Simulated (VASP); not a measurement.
# MoPt (P-6m2) in VASP: notebook

The runs below take MoPt through single point, with PBEsol+D3(BJ).

All numbers are computed with VASP 6.6.1; they aren't measurements. Logs are shortened: lines on timing, memory, paths and dates and some standing lists are left out, and cuts for length are marked.

## 1. Starting point

It takes space group P-6m2 (No. 187, hexagonal). The conventional cell has a = 2.821 Å, b = 2.821 Å, c = 4.527 Å, α = 90.00°, β = 90.00°, γ = 120.00°. Mo (site symmetry -6m2) has 6 Pt at 2.79 Å and 6 Mo at 2.82 Å as nearest neighbours. Around Pt (site symmetry -6m2) lie 6 Mo at 2.79 Å and 6 Pt at 2.82 Å.

The cell comes from a database or a generator and needn't be the stable form of this composition.

## 2. Single point, PBEsol+D3(BJ)

File INCAR:

```
ALGO     = Normal         # electronic algorithm
EDIFF    = 1E-6           # SCF threshold, eV
ENCUT    = 520            # plane-wave cutoff, eV
GGA      = PS             # functional
ISIF     = 2              # what is computed and relaxed
ISMEAR   = -1             # smearing method
IVDW     = 12             # dispersion correction
LASPH    = True           # aspherical terms in the spheres
LCHARG   = False          # write CHGCAR
LREAL    = False          # projectors in reciprocal space
LWAVE    = False          # write WAVECAR
NBANDS   = 19             # bands
NELM     = 80             # most SCF steps
PREC     = Accurate       # precision mode
SIGMA    = 0.15           # smearing width, eV
```

File KPOINTS:

```
k-points
0
Gamma
  10 10 6
```

File POSCAR:

```
MoPt
1.0
    2.8214750000      0.0000000000      0.0000000000
   -1.4107375000      2.4434690261      0.0000000000
    0.0000000000      0.0000000000      4.5270880000
Mo Pt
1 1
Direct
    0.6666666667      0.3333333333      0.0000000000
    0.3333333333      0.6666666667      0.5000000000
```

Potentials or basis: VASP PAW PBE potentials, release 64 (Mo_sv, Pt).

Command:

```sh
$ cat potpaw_PBE.64/Mo_sv/POTCAR potpaw_PBE.64/Pt/POTCAR > POTCAR
$ mpirun -np 1 vasp_std > vasp.out
```

OUTCAR:

```text
EDIFF = 1E-6
   ENCUT = 520
   GGA = PS
   ISIF = 2
   ISMEAR = -1
   IVDW = 12
   LASPH = True
   LREAL = False
   NELM = 80
   PREC = Accurate
 IVDW          = 12

 ion  position               nearest neighbor table
   1  0.667  0.333  0.000-   2 2.79   2 2.79   2 2.79   2 2.79   2 2.79   2 2.79
   2  0.333  0.667  0.500-   1 2.79   1 2.79   1 2.79   1 2.79   1 2.79   1 2.79

  LATTYP: Found a hexagonal cell.
 ALAT       =     2.8214750000
 C/A-ratio  =     1.6045111156

  Lattice vectors:

 A1 = (   2.8214750000,   0.0000000000,   0.0000000000)
 A2 = (  -1.4107375000,   2.4434690261,   0.0000000000)
 A3 = (   0.0000000000,   0.0000000000,   4.5270880000)

Analysis of symmetry for initial positions (statically):
=====================================================================
 Subroutine PRICEL returns:
 Original cell was already a primitive cell.

 Routine SETGRP: Setting up the symmetry group for a
 hexagonal supercell.

 Subroutine GETGRP returns: Found 12 space group operations
 (whereof 12 operations were pure point group operations)
 out of a pool of 24 trial point group operations.

The static configuration has the point symmetry D_3h.

Analysis of symmetry for dynamics (positions and initial velocities):
=====================================================================
 Subroutine PRICEL returns:
 Original cell was already a primitive cell.

 Routine SETGRP: Setting up the symmetry group for a
 hexagonal supercell.

 Subroutine GETGRP returns: Found 12 space group operations
 (whereof 12 operations were pure point group operations)
 out of a pool of 24 trial point group operations.

The dynamic configuration has the point symmetry D_3h.

 Subroutine INISYM returns: Found 12 space group operations
 (whereof 12 operations are pure point group operations),
 and found     1 'primitive' translations

----------------------------------------------------------------------------------------

                                     Primitive cell

  volume of cell :      31.2106

  direct lattice vectors                    reciprocal lattice vectors
     2.821475000  0.000000000  0.000000000     0.354424547  0.204627108  0.000000000
    -1.410737500  2.443469026  0.000000000     0.000000000  0.409254216  0.000000000
     0.000000000  0.000000000  4.527088000     0.000000000  0.000000000  0.220892547

  length of vectors
     2.821475000  2.821475000  4.527088000     0.409254216  0.409254216  0.220892547

  position of ions in fractional coordinates (direct lattice)
     0.666666667  0.333333333  0.000000000
     0.333333333  0.666666667  0.500000000

  ion indices of the primitive-cell ions
   primitive index   ion index
                 1           1
                 2           2

----------------------------------------------------------------------------------------

 KPOINTS: k-points

Automatic generation of k-mesh.
 Grid dimensions read from file:
 generate k-points for:   10   10    6

 Generating k-lattice:

  Cartesian coordinates                     Fractional coordinates (reciprocal lattice)
     0.035442455  0.020462711  0.000000000     0.100000000  0.000000000  0.000000000
     0.000000000  0.040925422  0.000000000     0.000000000  0.100000000  0.000000000
     0.000000000  0.000000000  0.036815425     0.000000000  0.000000000  0.166666667

  Length of vectors
     0.040925422  0.040925422  0.036815425

  Shift w.r.t. Gamma in fractional coordinates (k-lattice)
     0.000000000  0.000000000  0.000000000

 Subroutine IBZKPT returns following result:
 ===========================================

 Found     56 irreducible k-points:

 Following reciprocal coordinates:
            Coordinates               Weight
  0.000000  0.000000  0.000000      1.000000
  0.100000  0.000000  0.000000      6.000000
  0.200000  0.000000  0.000000      6.000000
  0.300000  0.000000  0.000000      6.000000
  0.400000  0.000000  0.000000      6.000000
  0.500000  0.000000  0.000000      3.000000
[... 16 lines left out ...]
  0.300000  0.100000  0.166667     24.000000
  0.400000  0.100000  0.166667     24.000000
 [... further k-points ...]
   k-points           NKPTS =     56   k-points in BZ     NKDIM =     56   number of bands    NBANDS=     19
   number of dos      NEDOS =    301   number of ions     NIONS =      2
   total plane-waves  NPLWV =  20736
   dimension x,y,z NGX =    24 NGY =   24 NGZ =   36
   dimension x,y,z NGXF=    48 NGYF=   48 NGZF=   72
   ions per type =               1   1
   NGX,Y,Z   is equivalent  to a cutoff of  14.14, 14.14, 13.22 a.u.
   NGXF,Y,Z  is equivalent  to a cutoff of  28.28, 28.28, 26.44 a.u.
 SYSTEM =  unknown system
   PREC   = accura    normal or accurate (medium, high low for compatibility)
   ISTART =      0    job   : 0-new  1-cont  2-samecut
   ICHARG =      2    charge: 1-file 2-atom 10-const
   ISPIN  =      1    spin polarized calculation?
   LNONCOLLINEAR =      F non collinear calculations
   LSORBIT =      F    spin-orbit coupling
   LASPH  =      T    aspherical Exc in radial PAW
   ENCUT  =  520.0 eV  38.22 Ry    6.18 a.u.   5.25  5.25  8.42*2*pi/ulx,y,z
   NELM   =     80;   NELMIN=  2; NELMDL= -5     # of ELM steps
   EDIFF  = 0.1E-05   stopping-criterion for ELM
   LREAL  =      F    real-space projection
   EDIFFG = 0.1E-04   stopping-criterion for IOM
   NSW    =      0    number of steps for IOM
   IBRION =     -1    ionic relax: 0-MD 1-quasi-New 2-CG
   NFREE  =      0    steps in history (QN), initial steepest desc. (CG)
   ISIF   =      2    stress and relaxation
   ISYM   =      2    0-nonsym 1-usesym 2-fastsym
   POTIM  = 0.5000    time-step for ionic-motion
   TEBEG  =    0.0;   TEEND  =   0.0 temperature during run
   PSTRESS=    0.0 pullay stress
   NELECT =      24.0000    total number of electrons
   NUPDOWN=      -1.0000    fix difference up-down
   EMIN   =  10.00;   EMAX   =-10.00  energy-range for DOS
   EFERMI =   0.00;   METHOD = LEGACY
   ISMEAR =    -1;   SIGMA  =   0.15  broadening in eV -4-tet -1-fermi 0-gaus
   EFERMI_NEDOS =   21; number of points for ismear=-14 and -15
   IALGO  =     38    algorithm
   IMIX   =      4    mixing-type and parameters
     AMIX     =   0.40;   BMIX     =  1.00
     AMIX_MAG =   1.60;   BMIX_MAG =  1.00
  volume/ion in A,a.u.               =      15.61       105.31
  Fermi-wavevector in a.u.,A,eV,Ry     =   1.499839  2.834284 30.606529  2.249516
  Thomas-Fermi vector in A             =   2.611417
   LORBIT       =      0    0 simple, 1 ext, 2 COOP (PROOUT), +10 PAW based schemes
   GGA     = PS    functional components
   LHFCALC =     F    Hartree Fock is set to
   AEXX    =    0.0000 exact exchange contribution
   IVDW    =    12    specifies the selected vdW correction
   LEPSILON=     F    determine dielectric tensor
   LRPA    =     F    only Hartree local field effects (RPA)
 non-spin polarized calculation
  energy-cutoff  :      520.00
  volume of cell :       31.21
 maximum number of plane-waves:       852
 NGX is ok and might be reduce to    24
   NGX = 11   NGY = 11   NGZ = 17

 number of electron      24.0000004 magnetization

 Free energy of the ion-electron system (eV)
  ---------------------------------------------------
  ext. energy  EPLUGINS =         0.00000000
  ---------------------------------------------------
  free energy    TOTEN  =       -19.14029101 eV

  energy without entropy =      -19.03186787  energy(sigma->0) =      -19.08607944

 E-fermi :  11.6948     XC(G=0): -13.4871

 val. band max:       11.6933778497   @ k =   0.4000   0.1000   0.0000
 cond. band min:      11.7074287510   @ k =   0.4000   0.0000   0.3333
 fundamental gap:      0.0140509013
 Fermi energy:        11.6947575871

 k-point     1 :       0.0000    0.0000    0.0000
  band No.  band energies     occupation
      1     -49.3514      2.00000
      2     -23.5750      2.00000
      3     -22.8319      2.00000
      4     -22.8319      2.00000
      5       2.4043      2.00000
      6       5.3466      2.00000
[... 11 lines left out ...]
     18      25.1596      0.00000
     19      27.2773      0.00000

 k-point     2 :       0.1000    0.0000    0.0000
  band No.  band energies     occupation
      1     -49.3369      2.00000
      2     -23.5612      2.00000
      3     -22.9339      2.00000
      4     -22.8550      2.00000
      5       2.7548      2.00000
      6       5.5872      2.00000
[... 11 lines left out ...]
     18      25.8045      0.00000
     19      27.7056      0.00000

 k-point     3 :       0.2000    0.0000    0.0000
  band No.  band energies     occupation
      1     -49.2988      2.00000
      2     -23.5249      2.00000
      3     -23.1959      2.00000
      4     -22.9151      2.00000
      5       3.7017      2.00000
      6       6.0688      2.00000
[... 11 lines left out ...]
     18      25.5652      0.00000
     19      27.6260      0.00000

 k-point     4 :       0.3000    0.0000    0.0000
  band No.  band energies     occupation
      1     -49.2512      2.00000
      2     -23.5099      2.00000
      3     -23.4797      2.00000
      4     -22.9885      2.00000
      5       4.7613      2.00000
      6       6.1701      2.00000
[... 11 lines left out ...]
     18      22.2847      0.00000
     19      25.7197      0.00000

 k-point     5 :       0.4000    0.0000    0.0000
  band No.  band energies     occupation
      1     -49.2124      2.00000
      2     -23.7568      2.00000
      3     -23.4427      2.00000
      4     -23.0471      2.00000
      5       5.0510      2.00000
      6       6.1714      2.00000
[... 11 lines left out ...]
     18      21.1339      0.00000
     19      23.7278      0.00000
[... 334 lines left out ...]
      2     -23.5406      2.00000
      3     -23.1078      2.00000
      4     -22.9045      2.00000
      5       3.6253      2.00000
      6       6.0900      2.00000
[... 11 lines left out ...]
     18      26.1961      0.00000
     19      27.3269      0.00000

 k-point    22 :       0.2000    0.1000    0.1667
  band No.  band energies     occupation
      1     -49.2675      2.00000
      2     -23.4979      2.00000
      3     -23.3767      2.00000
      4     -22.9899      2.00000
      5       4.6575      2.00000
      6       6.4318      2.00000
[... 11 lines left out ...]
     18      24.2897      0.00000
     19      25.8956      0.00000

 k-point    23 :       0.3000    0.1000    0.1667
  band No.  band energies     occupation
      1     -49.2244      2.00000
      2     -23.6380      2.00000
      3     -23.4547      2.00000
      4     -23.0749      2.00000
      5       5.2594      2.00000
      6       6.2088      2.00000
[... 11 lines left out ...]
     18      22.8409      0.00000
     19      24.1221      0.00000

 k-point    24 :       0.4000    0.1000    0.1667
  band No.  band energies     occupation
      1     -49.1975      2.00000
      2     -23.7961      2.00000
      3     -23.4279      2.00000
      4     -23.1270      2.00000
      5       5.2037      2.00000
      6       5.8789      2.00000
[... 11 lines left out ...]
     18      22.6191      0.00000
     19      22.7318      0.00000

 [... further k-points ...]

------------------------ aborting loop because EDIFF is reached ----------------------------------------

 Edisp (eV)   -1.42872

 E8    (eV) :    -0.9858

  FORCE on cell =-STRESS in cart. coord.  units (eV):
  Direction    XX          YY          ZZ          XY          YZ          ZX
  --------------------------------------------------------------------------------------
  -------------------------------------------------------------------------------------
  Total      -3.66858    -3.66858    -3.19845     0.00000     0.00000     0.00000
  in kB    -188.32441  -188.32441  -164.19060     0.00000     0.00000     0.00000
  external pressure =     -180.28 kB  Pullay stress =        0.00 kB

 VOLUME and BASIS-vectors are now :
 -----------------------------------------------------------------------------
  energy-cutoff  :      520.00
  volume of cell :       31.21
      direct lattice vectors                 reciprocal lattice vectors
     2.821475000  0.000000000  0.000000000     0.354424547  0.204627108  0.000000000
    -1.410737500  2.443469026  0.000000000     0.000000000  0.409254216  0.000000000
     0.000000000  0.000000000  4.527088000     0.000000000  0.000000000  0.220892547

 POSITION                                       TOTAL-FORCE (eV/Angst)
 -----------------------------------------------------------------------------------
      1.41074      0.81449      0.00000         0.000000      0.000000      0.000000
     -0.00000      1.62898      2.26354        -0.000000      0.000000      0.000000
 -----------------------------------------------------------------------------------
    total drift:                               -0.000000      0.000000      0.000000

  FREE ENERGIE OF THE ION-ELECTRON SYSTEM (eV)
  ---------------------------------------------------
  free  energy   TOTEN  =       -20.5690125534 eV

  energy  without entropy=      -20.4605894139  energy(sigma->0) =      -20.51480098
```

Wall time 46 s (1 thread of Intel Xeon 6975P-C, shared host); peak memory 0.19 GiB.

What came out:

| Property | Result |
| --- | --- |
| Free energy | -20.5690 eV |
| Pressure | -18.0 GPa |
| Band gap on the k mesh | none (metal or under the smearing width) |
| Dispersion energy per atom | -0.714 eV |

Stress tensor (GPa, compression positive):
```
-18.83   0.00   0.00
  0.00 -18.83   0.00
  0.00   0.00 -16.42
```

Levels at points of the mesh, in eV from the Fermi level:
```csv
k point,band 9,band 10,band 11,band 12,band 13,band 14,band 15,band 16
"(0.00, 0.00, 0.00)",-2.45,-2.39,-2.39,-0.65,-0.65,0.26,2.11,2.11
"(0.50, 0.00, 0.00)",-2.49,-2.11,-1.51,-0.46,2.33,2.74,3.87,5.63
"(0.00, 0.00, 0.50)",-3.92,-2.66,-2.66,-2.07,0.10,0.10,2.03,2.03
"(0.50, 0.00, 0.50)",-2.76,-0.86,-0.53,0.63,1.00,1.79,3.63,3.88
```

Caveat: three body term missing; so large a pressure means that the cell lies far from this level's equilibrium, or that cutoff or potentials fall short; the potentials were made for another functional, which shifts forces and pressure; pairwise dispersion overbinds metals, which lowers pressure and volume. Spin-orbit coupling is left out, which matters for the levels of Pt.

## 3. Single point, PBEsol+D3(BJ)

File INCAR:

```
SYSTEM = MoPt
PREC = Accurate ; ENCUT = 520
EDIFF = 1E-6 ; ISMEAR = -1
SIGMA = 0.15 ; LREAL = .False.
LASPH = .True. ; NELM = 100
ALGO = Normal ; ISIF = 2
LWAVE = .False. ; LCHARG = .False.
GGA = PS ; IVDW = 12
NBANDS = 19
```

File KPOINTS:

```
Automatic mesh
0
Gamma
  10 10 6
  0 0 0
```

POSCAR is that of step 2.

Potentials or basis: VASP PAW PBE potentials, release 64 (Mo_sv, Pt).

Command:

```sh
$ cat potpaw_PBE.64/Mo_sv/POTCAR potpaw_PBE.64/Pt/POTCAR > POTCAR
$ mpirun -np 1 vasp_std > vasp.out
```

It took 50 s on 1 thread of Intel Xeon 6975P-C, shared host; peak memory 0.19 GiB.

Results (log left out):

```yaml
Free_energy: -20.5690 eV
Pressure: -18.0 GPa
Band_gap_on_the_k_mesh: none (metal or under the smearing width)
Dispersion_energy_per_atom: -0.714 eV
```

Stress tensor (GPa, compression positive):
```
-18.83   0.00   0.00
  0.00 -18.83   0.00
  0.00   0.00 -16.42
```

Levels at points of the mesh, in eV from the Fermi level:
| k point | band 10 | band 11 | band 12 | band 13 | band 14 | band 15 |
| --- | --- | --- | --- | --- | --- | --- |
| (0.00, 0.00, 0.00) | -2.39 | -2.39 | -0.65 | -0.65 | 0.26 | 2.11 |
| (0.50, 0.00, 0.00) | -2.11 | -1.51 | -0.46 | 2.33 | 2.74 | 3.87 |
| (0.00, 0.00, 0.50) | -2.66 | -2.66 | -2.07 | 0.10 | 0.10 | 2.03 |
| (0.50, 0.00, 0.50) | -0.86 | -0.53 | 0.63 | 1.00 | 1.79 | 3.63 |

Caveat: three body term missing; so large a pressure means that the cell lies far from this level's equilibrium, or that cutoff or potentials fall short; the potentials were made for another functional, which shifts forces and pressure; pairwise dispersion overbinds metals, which lowers pressure and volume. The run has no spin-orbit coupling, so splittings on Pt are missing.
